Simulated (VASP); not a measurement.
# SrCuSi (P-6m2) in VASP: a series of runs

SrCuSi is run at these levels: PBEsol; tasks: single point.

All numbers are computed with VASP 6.6.1; they aren't measurements. Logs are shortened: lines on timing, memory, paths and dates and some standing lists are left out, and cuts for length are marked.

## (1) The cell of the first run

Symmetry: P-6m2, No. 187, hexagonal system. The conventional cell has a = 4.038 Å, b = 4.038 Å, c = 4.582 Å, α = 90.00°, β = 90.00°, γ = 120.00°. Within 4.3 Å of Sr (site symmetry -6m2) lie 6 Si at 3.27 Å and 6 Cu at 3.27 Å and 6 Sr at 4.04 Å. Within 3.1 Å of Si (site symmetry -6m2) lie 3 Cu at 2.33 Å. Within 3.1 Å of Cu (site symmetry -6m2) lie 3 Si at 2.33 Å.

## (2) Single point, PBEsol

Input file INCAR:

```
PREC     = Accurate       # precision mode
ENCUT    = 520            # plane-wave cutoff, eV
EDIFF    = 1E-6           # SCF threshold, eV
ISMEAR   = 0              # smearing method
SIGMA    = 0.1            # smearing width, eV
LREAL    = False          # projectors in reciprocal space
LASPH    = True           # aspherical terms in the spheres
NELM     = 80             # most SCF steps
ALGO     = Fast           # electronic algorithm
ISIF     = 2              # what is computed and relaxed
LWAVE    = False          # write WAVECAR
LCHARG   = True           # write CHGCAR
GGA      = PS             # functional
LELF     = True           # ELF
LVHAR    = True         
NBANDS   = 20             # bands
```

Input file KPOINTS:

```
Automatic mesh
0
Gamma
  12 12 10
```

Input file POSCAR:

```
SrCuSi
1.0
    4.0376531311      0.0000000000      0.0000000000
   -2.0188265656      3.4967101832      0.0000000000
    0.0000000000      0.0000000000      4.5815849776
Sr Si Cu
1 1 1
Direct
    0.0000000000      0.0000000000      0.0000000000
    0.6666666667      0.3333333333      0.5000000000
    0.3333333333      0.6666666667      0.5000000000
```

Potentials or basis: VASP PAW PBE potentials, release 64 (Sr_sv, Si, Cu).

The run is started by

```sh
$ cat potpaw_PBE.64/Sr_sv/POTCAR potpaw_PBE.64/Si/POTCAR potpaw_PBE.64/Cu/POTCAR > POTCAR
$ mpirun -np 1 vasp_std > vasp.out
```

OUTCAR:

```text
PREC = Accurate
   ENCUT = 520
   EDIFF = 1E-6
   ISMEAR = 0
   LREAL = False
   LASPH = True
   NELM = 80
   ISIF = 2
   GGA = PS

 ion  position               nearest neighbor table
   1  0.000  0.000  0.000-   2 3.27   3 3.27   2 3.27   3 3.27   2 3.27   2 3.27   3 3.27   3 3.27
                             2 3.27   2 3.27   3 3.27   3 3.27
   2  0.667  0.333  0.500-   3 2.33   3 2.33   3 2.33   1 3.27   1 3.27   1 3.27   1 3.27   1 3.27
                             1 3.27
   3  0.333  0.667  0.500-   2 2.33   2 2.33   2 2.33   1 3.27   1 3.27   1 3.27   1 3.27   1 3.27
                             1 3.27

  LATTYP: Found a hexagonal cell.
 ALAT       =     4.0376531311
 C/A-ratio  =     1.1347148526

  Lattice vectors:

 A1 = (   4.0376531311,   0.0000000000,   0.0000000000)
 A2 = (  -2.0188265656,   3.4967101832,   0.0000000000)
 A3 = (   0.0000000000,   0.0000000000,   4.5815849776)

Analysis of symmetry for initial positions (statically):
=====================================================================
 Subroutine PRICEL returns:
 Original cell was already a primitive cell.

 Routine SETGRP: Setting up the symmetry group for a
 hexagonal supercell.

 Subroutine GETGRP returns: Found 12 space group operations
 (whereof 12 operations were pure point group operations)
 out of a pool of 24 trial point group operations.

The static configuration has the point symmetry D_3h.

Analysis of symmetry for dynamics (positions and initial velocities):
=====================================================================
 Subroutine PRICEL returns:
 Original cell was already a primitive cell.

 Routine SETGRP: Setting up the symmetry group for a
 hexagonal supercell.

 Subroutine GETGRP returns: Found 12 space group operations
 (whereof 12 operations were pure point group operations)
 out of a pool of 24 trial point group operations.

The dynamic configuration has the point symmetry D_3h.

 Subroutine INISYM returns: Found 12 space group operations
 (whereof 12 operations are pure point group operations),
 and found     1 'primitive' translations

----------------------------------------------------------------------------------------

                                     Primitive cell

  volume of cell :      64.6851

  direct lattice vectors                    reciprocal lattice vectors
     4.037653131  0.000000000  0.000000000     0.247668625  0.142991547  0.000000000
    -2.018826566  3.496710183  0.000000000     0.000000000  0.285983095  0.000000000
     0.000000000  0.000000000  4.581584978     0.000000000  0.000000000  0.218265077

  length of vectors
     4.037653131  4.037653131  4.581584978     0.285983095  0.285983095  0.218265077

  position of ions in fractional coordinates (direct lattice)
     0.000000000  0.000000000  0.000000000
     0.666666667  0.333333333  0.500000000
     0.333333333  0.666666667  0.500000000

  ion indices of the primitive-cell ions
   primitive index   ion index
                 1           1
                 2           2
                 3           3

----------------------------------------------------------------------------------------

 KPOINTS: Automatic mesh

Automatic generation of k-mesh.
 Grid dimensions read from file:
 generate k-points for:   12   12   10

 Generating k-lattice:

  Cartesian coordinates                     Fractional coordinates (reciprocal lattice)
     0.020639052  0.011915962  0.000000000     0.083333333 -0.000000000  0.000000000
     0.000000000  0.023831925  0.000000000     0.000000000  0.083333333  0.000000000
     0.000000000  0.000000000  0.021826508     0.000000000  0.000000000  0.100000000

  Length of vectors
     0.023831925  0.023831925  0.021826508

  Shift w.r.t. Gamma in fractional coordinates (k-lattice)
     0.000000000  0.000000000  0.000000000

 Subroutine IBZKPT returns following result:
 ===========================================

 Found    114 irreducible k-points:

 Following reciprocal coordinates:
            Coordinates               Weight
  0.000000  0.000000  0.000000      1.000000
  0.083333  0.000000  0.000000      6.000000
  0.166667  0.000000  0.000000      6.000000
  0.250000  0.000000  0.000000      6.000000
  0.333333  0.000000  0.000000      6.000000
  0.416667 -0.000000  0.000000      6.000000
[... 16 lines left out ...]
  0.250000  0.000000  0.100000     12.000000
  0.333333  0.000000  0.100000     12.000000
 [... further k-points ...]
   k-points           NKPTS =    114   k-points in BZ     NKDIM =    114   number of bands    NBANDS=     20
   number of dos      NEDOS =    301   number of ions     NIONS =      3
   total plane-waves  NPLWV =  32400
   dimension x,y,z NGX =    30 NGY =   30 NGZ =   36
   dimension x,y,z NGXF=    60 NGYF=   60 NGZF=   72
   ions per type =               1   1   1
   NGX,Y,Z   is equivalent  to a cutoff of  12.35, 12.35, 13.06 a.u.
   NGXF,Y,Z  is equivalent  to a cutoff of  24.70, 24.70, 26.13 a.u.
 SYSTEM =  unknown system
   PREC   = accura    normal or accurate (medium, high low for compatibility)
   ISTART =      0    job   : 0-new  1-cont  2-samecut
   ICHARG =      2    charge: 1-file 2-atom 10-const
   ISPIN  =      1    spin polarized calculation?
   LNONCOLLINEAR =      F non collinear calculations
   LSORBIT =      F    spin-orbit coupling
   LASPH  =      T    aspherical Exc in radial PAW
   ENCUT  =  520.0 eV  38.22 Ry    6.18 a.u.   7.51  7.51  8.52*2*pi/ulx,y,z
   NELM   =     80;   NELMIN=  2; NELMDL= -5     # of ELM steps
   EDIFF  = 0.1E-05   stopping-criterion for ELM
   LREAL  =      F    real-space projection
   EDIFFG = 0.1E-04   stopping-criterion for IOM
   NSW    =      0    number of steps for IOM
   IBRION =     -1    ionic relax: 0-MD 1-quasi-New 2-CG
   NFREE  =      0    steps in history (QN), initial steepest desc. (CG)
   ISIF   =      2    stress and relaxation
   ISYM   =      2    0-nonsym 1-usesym 2-fastsym
   POTIM  = 0.5000    time-step for ionic-motion
   TEBEG  =    0.0;   TEEND  =   0.0 temperature during run
   PSTRESS=    0.0 pullay stress
   NELECT =      25.0000    total number of electrons
   NUPDOWN=      -1.0000    fix difference up-down
   EMIN   =  10.00;   EMAX   =-10.00  energy-range for DOS
   EFERMI =   0.00;   METHOD = LEGACY
   ISMEAR =     0;   SIGMA  =   0.10  broadening in eV -4-tet -1-fermi 0-gaus
   EFERMI_NEDOS =   21; number of points for ismear=-14 and -15
   IALGO  =     68    algorithm
   IMIX   =      4    mixing-type and parameters
     AMIX     =   0.40;   BMIX     =  1.00
     AMIX_MAG =   1.60;   BMIX_MAG =  1.00
  volume/ion in A,a.u.               =      21.56       145.51
  Fermi-wavevector in a.u.,A,eV,Ry     =   1.192486  2.253472 19.347803  1.422023
  Thomas-Fermi vector in A             =   2.328523
   LORBIT       =      0    0 simple, 1 ext, 2 COOP (PROOUT), +10 PAW based schemes
   GGA     = PS    functional components
   LHFCALC =     F    Hartree Fock is set to
   AEXX    =    0.0000 exact exchange contribution
   IVDW    =     0    specifies the selected vdW correction
   LEPSILON=     F    determine dielectric tensor
   LRPA    =     F    only Hartree local field effects (RPA)
 non-spin polarized calculation
 RMM-DIIS sequential band-by-band and
 Gauss-broadening in eV      SIGMA  =   0.10
  energy-cutoff  :      520.00
  volume of cell :       64.69
 maximum number of plane-waves:      1787
   NGX = 15   NGY = 15   NGZ = 17

 number of electron      25.0000002 magnetization

 Free energy of the ion-electron system (eV)
  ---------------------------------------------------
  ext. energy  EPLUGINS =         0.00000000
  ---------------------------------------------------
  free energy    TOTEN  =       -12.92639122 eV

  energy without entropy =      -12.91674336  energy(sigma->0) =      -12.92156729

 E-fermi :   4.3300     XC(G=0): -10.0300

 val. band max:        4.3279453829   @ k =   0.3333   0.2500   0.2000
 cond. band min:       4.3325100960   @ k =   0.3333   0.0000   0.3000
 fundamental gap:      0.0045647131
 Fermi energy:         4.3299803621

 k-point     1 :       0.0000    0.0000    0.0000
  band No.  band energies     occupation
      1     -30.2854      2.00000
      2     -12.3380      2.00000
      3     -12.2774      2.00000
      4     -12.2774      2.00000
      5      -4.4888      2.00000
      6       0.5697      2.00000
[... 12 lines left out ...]
     19       9.6560      0.00000
     20      10.5671      0.00000

 k-point     2 :       0.0833    0.0000    0.0000
  band No.  band energies     occupation
      1     -30.2838      2.00000
      2     -12.3342      2.00000
      3     -12.3013      2.00000
      4     -12.2824      2.00000
      5      -4.4040      2.00000
      6       0.5410      2.00000
[... 12 lines left out ...]
     19       9.7023      0.00000
     20      10.6666      0.00000

 k-point     3 :       0.1667    0.0000    0.0000
  band No.  band energies     occupation
      1     -30.2796      2.00000
      2     -12.3655      2.00000
      3     -12.3236      2.00000
      4     -12.2959      2.00000
      5      -4.1584      2.00000
      6       0.4588      2.00000
[... 12 lines left out ...]
     19       9.6677      0.00000
     20      10.8705      0.00000

 k-point     4 :       0.2500    0.0000    0.0000
  band No.  band energies     occupation
      1     -30.2738      2.00000
      2     -12.4508      2.00000
      3     -12.3144      2.00000
      4     -12.3092      2.00000
      5      -3.7789      2.00000
      6       0.3313      2.00000
[... 12 lines left out ...]
     19       9.8059      0.00000
     20      11.8256      0.00000

 k-point     5 :       0.3333    0.0000    0.0000
  band No.  band energies     occupation
      1     -30.2680      2.00000
      2     -12.5336      2.00000
      3     -12.3326      2.00000
      4     -12.2946      2.00000
      5      -3.3174      2.00000
      6       0.1627      2.00000
[... 12 lines left out ...]
     19      10.1273      0.00000
     20      12.7375      0.00000

 k-point     6 :       0.4167   -0.0000    0.0000
  band No.  band energies     occupation
      1     -30.2637      2.00000
      2     -12.5927      2.00000
      3     -12.3460      2.00000
      4     -12.2839      2.00000
      5      -2.8813      2.00000
      6      -0.0393      2.00000
[... 12 lines left out ...]
     19      10.6712      0.00000
     20      12.0434      0.00000

 k-point     7 :       0.5000    0.0000    0.0000
  band No.  band energies     occupation
      1     -30.2621      2.00000
      2     -12.6140      2.00000
      3     -12.3508      2.00000
      4     -12.2800      2.00000
      5      -2.6822      2.00000
      6      -0.1560      2.00000
[... 12 lines left out ...]
     19      10.9369      0.00000
     20      11.4157      0.00000
[... 277 lines left out ...]
 k-point    20 :       0.0000    0.0000    0.1000
  band No.  band energies     occupation
      1     -30.2851      2.00000
      2     -12.3513      2.00000
      3     -12.2768      2.00000
      4     -12.2768      2.00000
      5      -4.4238      2.00000
      6       0.5663      2.00000
[... 12 lines left out ...]
     19      10.1486      0.00000
     20      10.7394      0.00000

 k-point    21 :       0.0833    0.0000    0.1000
  band No.  band energies     occupation
      1     -30.2836      2.00000
      2     -12.3473      2.00000
      3     -12.3003      2.00000
      4     -12.2817      2.00000
      5      -4.3419      2.00000
      6       0.5391      2.00000
[... 12 lines left out ...]
     19      10.1291      0.00000
     20      10.5088      0.00000

 k-point    22 :       0.1667    0.0000    0.1000
  band No.  band energies     occupation
      1     -30.2793      2.00000
      2     -12.3652      2.00000
      3     -12.3347      2.00000
      4     -12.2953      2.00000
      5      -4.1047      2.00000
      6       0.4613      2.00000
[... 12 lines left out ...]
     19      10.0989      0.00000
     20      10.5932      0.00000

 k-point    23 :       0.2500    0.0000    0.1000
  band No.  band energies     occupation
      1     -30.2735      2.00000
      2     -12.4493      2.00000
      3     -12.3196      2.00000
      4     -12.3137      2.00000
      5      -3.7387      2.00000
      6       0.3415      2.00000
[... 12 lines left out ...]
     19      10.3003      0.00000
     20      11.4356      0.00000

 k-point    24 :       0.3333    0.0000    0.1000
  band No.  band energies     occupation
      1     -30.2677      2.00000
      2     -12.5314      2.00000
      3     -12.3319      2.00000
      4     -12.3040      2.00000
      5      -3.2949      2.00000
      6       0.1834      2.00000
[... 12 lines left out ...]
     19      10.3113      0.00000
     20      12.0762      0.00000

 [... further k-points ...]

------------------------ aborting loop because EDIFF is reached ----------------------------------------

  FORCE on cell =-STRESS in cart. coord.  units (eV):
  Direction    XX          YY          ZZ          XY          YZ          ZX
  --------------------------------------------------------------------------------------
  -------------------------------------------------------------------------------------
  Total        0.5605609      0.5605609      0.5337365     -0.0000000      0.0000000     -0.0000000
  in kB       13.8844610     13.8844610     13.2200496     -0.0000000      0.0000000     -0.0000000
  external PRESSURE =      13.6629906 kB  Pullay stress =       0.0000000 kB

 VOLUME and BASIS-vectors are now :
 -----------------------------------------------------------------------------
  energy-cutoff  :      520.00
  volume of cell :       64.69
      direct lattice vectors                 reciprocal lattice vectors
     4.037653131  0.000000000  0.000000000     0.247668625  0.142991547  0.000000000
    -2.018826566  3.496710183  0.000000000     0.000000000  0.285983095  0.000000000
     0.000000000  0.000000000  4.581584978     0.000000000  0.000000000  0.218265077

 POSITION                                       TOTAL-FORCE (eV/Angst)
 -----------------------------------------------------------------------------------
      0.00000      0.00000      0.00000        -0.000000      0.000000      0.000000
      2.01883      1.16557      2.29079         0.000000      0.000000      0.000000
     -0.00000      2.33114      2.29079        -0.000000      0.000000      0.000000
 -----------------------------------------------------------------------------------
    total drift:                                0.000002     -0.000001     -0.000000

  FREE ENERGIE OF THE ION-ELECTRON SYSTEM (eV)
  ---------------------------------------------------
  free  energy   TOTEN  =       -12.9263912179 eV

  energy  without entropy=      -12.9167433589  energy(sigma->0) =      -12.92156729
```

Wall time 4.9 min (1 thread of Intel Xeon Platinum 8259CL at 2.50GHz (Skylake/Cascade Lake), shared host); peak memory 0.3 GiB.

Results:

| Property | Result |
| --- | --- |
| Free energy | -12.9264 eV |
| Pressure | 1.4 GPa |
| Band gap on the k mesh | zero (an odd number of electrons rules out a gap without spin polarisation) |

Caveat: the PAW data sets were made with another functional, which shifts forces and pressure a little; an odd number of electrons without spin polarisation forces a metal; a magnetic or distorted state may lie lower.

## (3) Single point, PBEsol

This run uses another cell than the first one, of 22.27 Å³/atom.

Input file INCAR:

```
ALGO = Fast ; EDIFF = 1E-6
ENCUT = 520 ; GGA = PS
ISIF = 2 ; ISMEAR = 0
LASPH = True ; LCHARG = False
LREAL = False ; LWAVE = False
NBANDS = 20 ; NELM = 60
PREC = Accurate ; SIGMA = 0.1
```

Input file KPOINTS:

```
k-points
0
Gamma
  12 12 10
```

Input file POSCAR:

```
SrCuSi
1.0
    4.0698673119      0.0000000000      0.0000000000
   -2.0349336559      3.5246084821      0.0000000000
    0.0000000000      0.0000000000      4.6579113407
Sr Si Cu
1 1 1
Direct
    0.0000000000      0.0000000000      0.0000000000
    0.6666666667      0.3333333333      0.5000000000
    0.3333333333      0.6666666667      0.5000000000
```

Potentials or basis: VASP PAW PBE potentials, release 64 (Sr_sv, Si, Cu).

The run is started by

```sh
$ cat potpaw_PBE.64/Sr_sv/POTCAR potpaw_PBE.64/Si/POTCAR potpaw_PBE.64/Cu/POTCAR > POTCAR
$ mpirun -np 1 vasp_std > vasp.out
```

Wall time 4.1 min (1 thread of Intel Xeon Platinum 8259CL at 2.50GHz (Skylake/Cascade Lake), shared host); peak memory 0.3 GiB.

The run converged. Its results:

```yaml
Free_energy: -12.9301 eV
Pressure: -0.6 GPa
Band_gap_on_the_k_mesh: zero (an odd number of electrons rules out a gap without spin polarisation)
```

Stress tensor (GPa, compression positive):
```
-0.60  0.00  0.00
 0.00 -0.60  0.00
 0.00  0.00 -0.73
```

Levels at points of the mesh, in eV from the Fermi level:
| k point | band 9 | band 10 | band 11 | band 12 | band 13 | band 14 | band 15 | band 16 | band 17 | band 18 |
| --- | --- | --- | --- | --- | --- | --- | --- | --- | --- | --- |
| (0.00, 0.00, 0.00) | -2.91 | -2.91 | -0.52 | 0.91 | 1.27 | 1.27 | 3.44 | 5.21 | 5.21 | 5.23 |
| (0.50, 0.00, 0.00) | -3.02 | -2.98 | -2.91 | -0.17 | 0.03 | 1.23 | 3.56 | 4.33 | 4.54 | 5.46 |
| (0.00, 0.00, 0.50) | -2.94 | -2.94 | -2.77 | 2.17 | 2.17 | 3.44 | 3.44 | 3.56 | 3.56 | 3.80 |
| (0.50, 0.00, 0.50) | -2.95 | -2.93 | -2.72 | -0.58 | -0.56 | 0.26 | 3.86 | 4.93 | 6.42 | 6.57 |

Caveat: the PAW data sets were made with another functional, which shifts forces and pressure a little; an odd number of electrons without spin polarisation forces a metal; a magnetic or distorted state may lie lower.

## (4) Single point, PBEsol

This run uses another cell than the first one, of 15.72 Å³/atom.

Input file INCAR:

```
SYSTEM = SrCuSi
PREC = Accurate
ENCUT = 520
EDIFF = 1E-7
ISMEAR = 0
SIGMA = 0.1
LREAL = .FALSE.
LASPH = .TRUE.
NELM = 100
ALGO = Fast
ISIF = 2
LWAVE = .FALSE.
LCHARG = .TRUE.
GGA = PS
LELF = .TRUE.
LVHAR = .TRUE.
NBANDS = 20
```

Input file KPOINTS:

```
regular mesh
0
G
  12 12 10
  0 0 0
```

Input file POSCAR:

```
SrCuSi
1.0
    4.2352769325      0.0000000000      0.0000000000
   -2.1176384663      3.6678574156      0.0000000000
    0.0000000000      0.0000000000      3.0368066338
Sr Si Cu
1 1 1
Direct
    0.0000000000      0.0000000000      0.0000000000
    0.6666666667      0.3333333333      0.5000000000
    0.3333333333      0.6666666667      0.5000000000
```

The run is started by

```sh
$ cat potpaw_PBE.64/Sr_sv/POTCAR potpaw_PBE.64/Si/POTCAR potpaw_PBE.64/Cu/POTCAR > POTCAR
$ mpirun -np 1 vasp_std > vasp.out
```

It took 2.7 min on 1 thread of Intel Xeon Platinum 8259CL at 2.50GHz (Skylake/Cascade Lake), shared host; peak memory 0.25 GiB.

The run converged. Its results:

| Quantity | Value |
| --- | --- |
| Free energy | -11.5681 eV |
| Pressure | 25.9 GPa |
| Band gap on the k mesh | zero (an odd number of electrons rules out a gap without spin polarisation) |

Stress tensor (GPa, compression positive):
```
25.97  0.00  0.00
 0.00 25.97  0.00
 0.00  0.00 25.83
```

Levels at points of the mesh, in eV from the Fermi level:
| k point | band 9 | band 10 | band 11 | band 12 | band 13 | band 14 | band 15 | band 16 |
| --- | --- | --- | --- | --- | --- | --- | --- | --- |
| (0.00, 0.00, 0.00) | -3.27 | -3.27 | -1.46 | -1.46 | 0.21 | 1.91 | 4.42 | 5.04 |
| (0.50, 0.00, 0.00) | -3.52 | -3.31 | -3.28 | -0.70 | 0.20 | 3.45 | 3.60 | 3.94 |
| (0.00, 0.00, 0.50) | -3.81 | -3.81 | -2.60 | 0.88 | 0.88 | 1.64 | 1.64 | 3.10 |
| (0.50, 0.00, 0.50) | -3.58 | -2.95 | -2.31 | -2.01 | -1.77 | -0.09 | 5.02 | 5.42 |

Caveat: the cell stands under pressure; the PAW data sets were made with another functional, which shifts forces and pressure a little; an odd number of electrons without spin polarisation forces a metal; a magnetic or distorted state may lie lower.

(Continued in part 2 of 2.)

The gap in the log of VASP goes by the Fermi energy; the results here count the filled bands.